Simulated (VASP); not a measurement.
Wanted: the native input for a VASP 6.6.1 run.

| Quantity | Value |
| --- | --- |
| Task | single point |
| Functional | PBEsol |
| Potentials or basis | VASP PAW PBE potentials, release 64 (Sr_sv, Ca_sv) |
| Cutoff | 520 eV |
| k mesh | 6 × 6 × 3 |
| Occupations | fermi-dirac, width 0.1 eV |
| Spin | no spin polarisation |
| Dipole correction | no |
| Further INCAR settings | ALGO = Normal; EDIFF = 1e-06; NBANDS = 17 |

The structure of SrCa lies in POSCAR:

```
SrCa
1.0
    4.0241590900      0.0000000000      0.0000000000
   -2.0120795450      3.4850240008      0.0000000000
    0.0000000000      0.0000000000      6.6174310656
Sr Ca
1 1
Direct
    0.6666666667      0.3333333333      0.5000000000
    0.0000000000      0.0000000000      0.0000000000
```

These files were run (other wordings do the same):

INCAR

```
SYSTEM = SrCa
PREC = Accurate
ENCUT = 520
EDIFF = 1E-6
ISMEAR = -1
SIGMA = 0.1
LREAL = .FALSE.
LASPH = .TRUE.
NELM = 100
ALGO = Normal
ISIF = 2
LWAVE = .FALSE.
LCHARG = .FALSE.
GGA = PS
NBANDS = 17
```

KPOINTS

```
regular mesh
0
G
  6 6 3
  0 0 0
```

Potentials or basis: VASP PAW PBE potentials, release 64 (Sr_sv, Ca_sv).

Command:

```bash
$ cat potpaw_PBE.64/Sr_sv/POTCAR potpaw_PBE.64/Ca_sv/POTCAR > POTCAR
$ mpirun -np 1 vasp_std > vasp.out
```

It gave:

```json
{"Pressure": "0.0 GPa", "Band gap on the k mesh": "zero (bands 10 and 11 overlap by 0.17 eV)"}
```

Caveat: the PAW data sets were made with another functional, which shifts forces and pressure a little.

It took 9.7 s on 1 thread of Intel(R) Xeon(R) 6975P-C (Granite Rapids), on a shared host, peak memory 0.2 GiB.
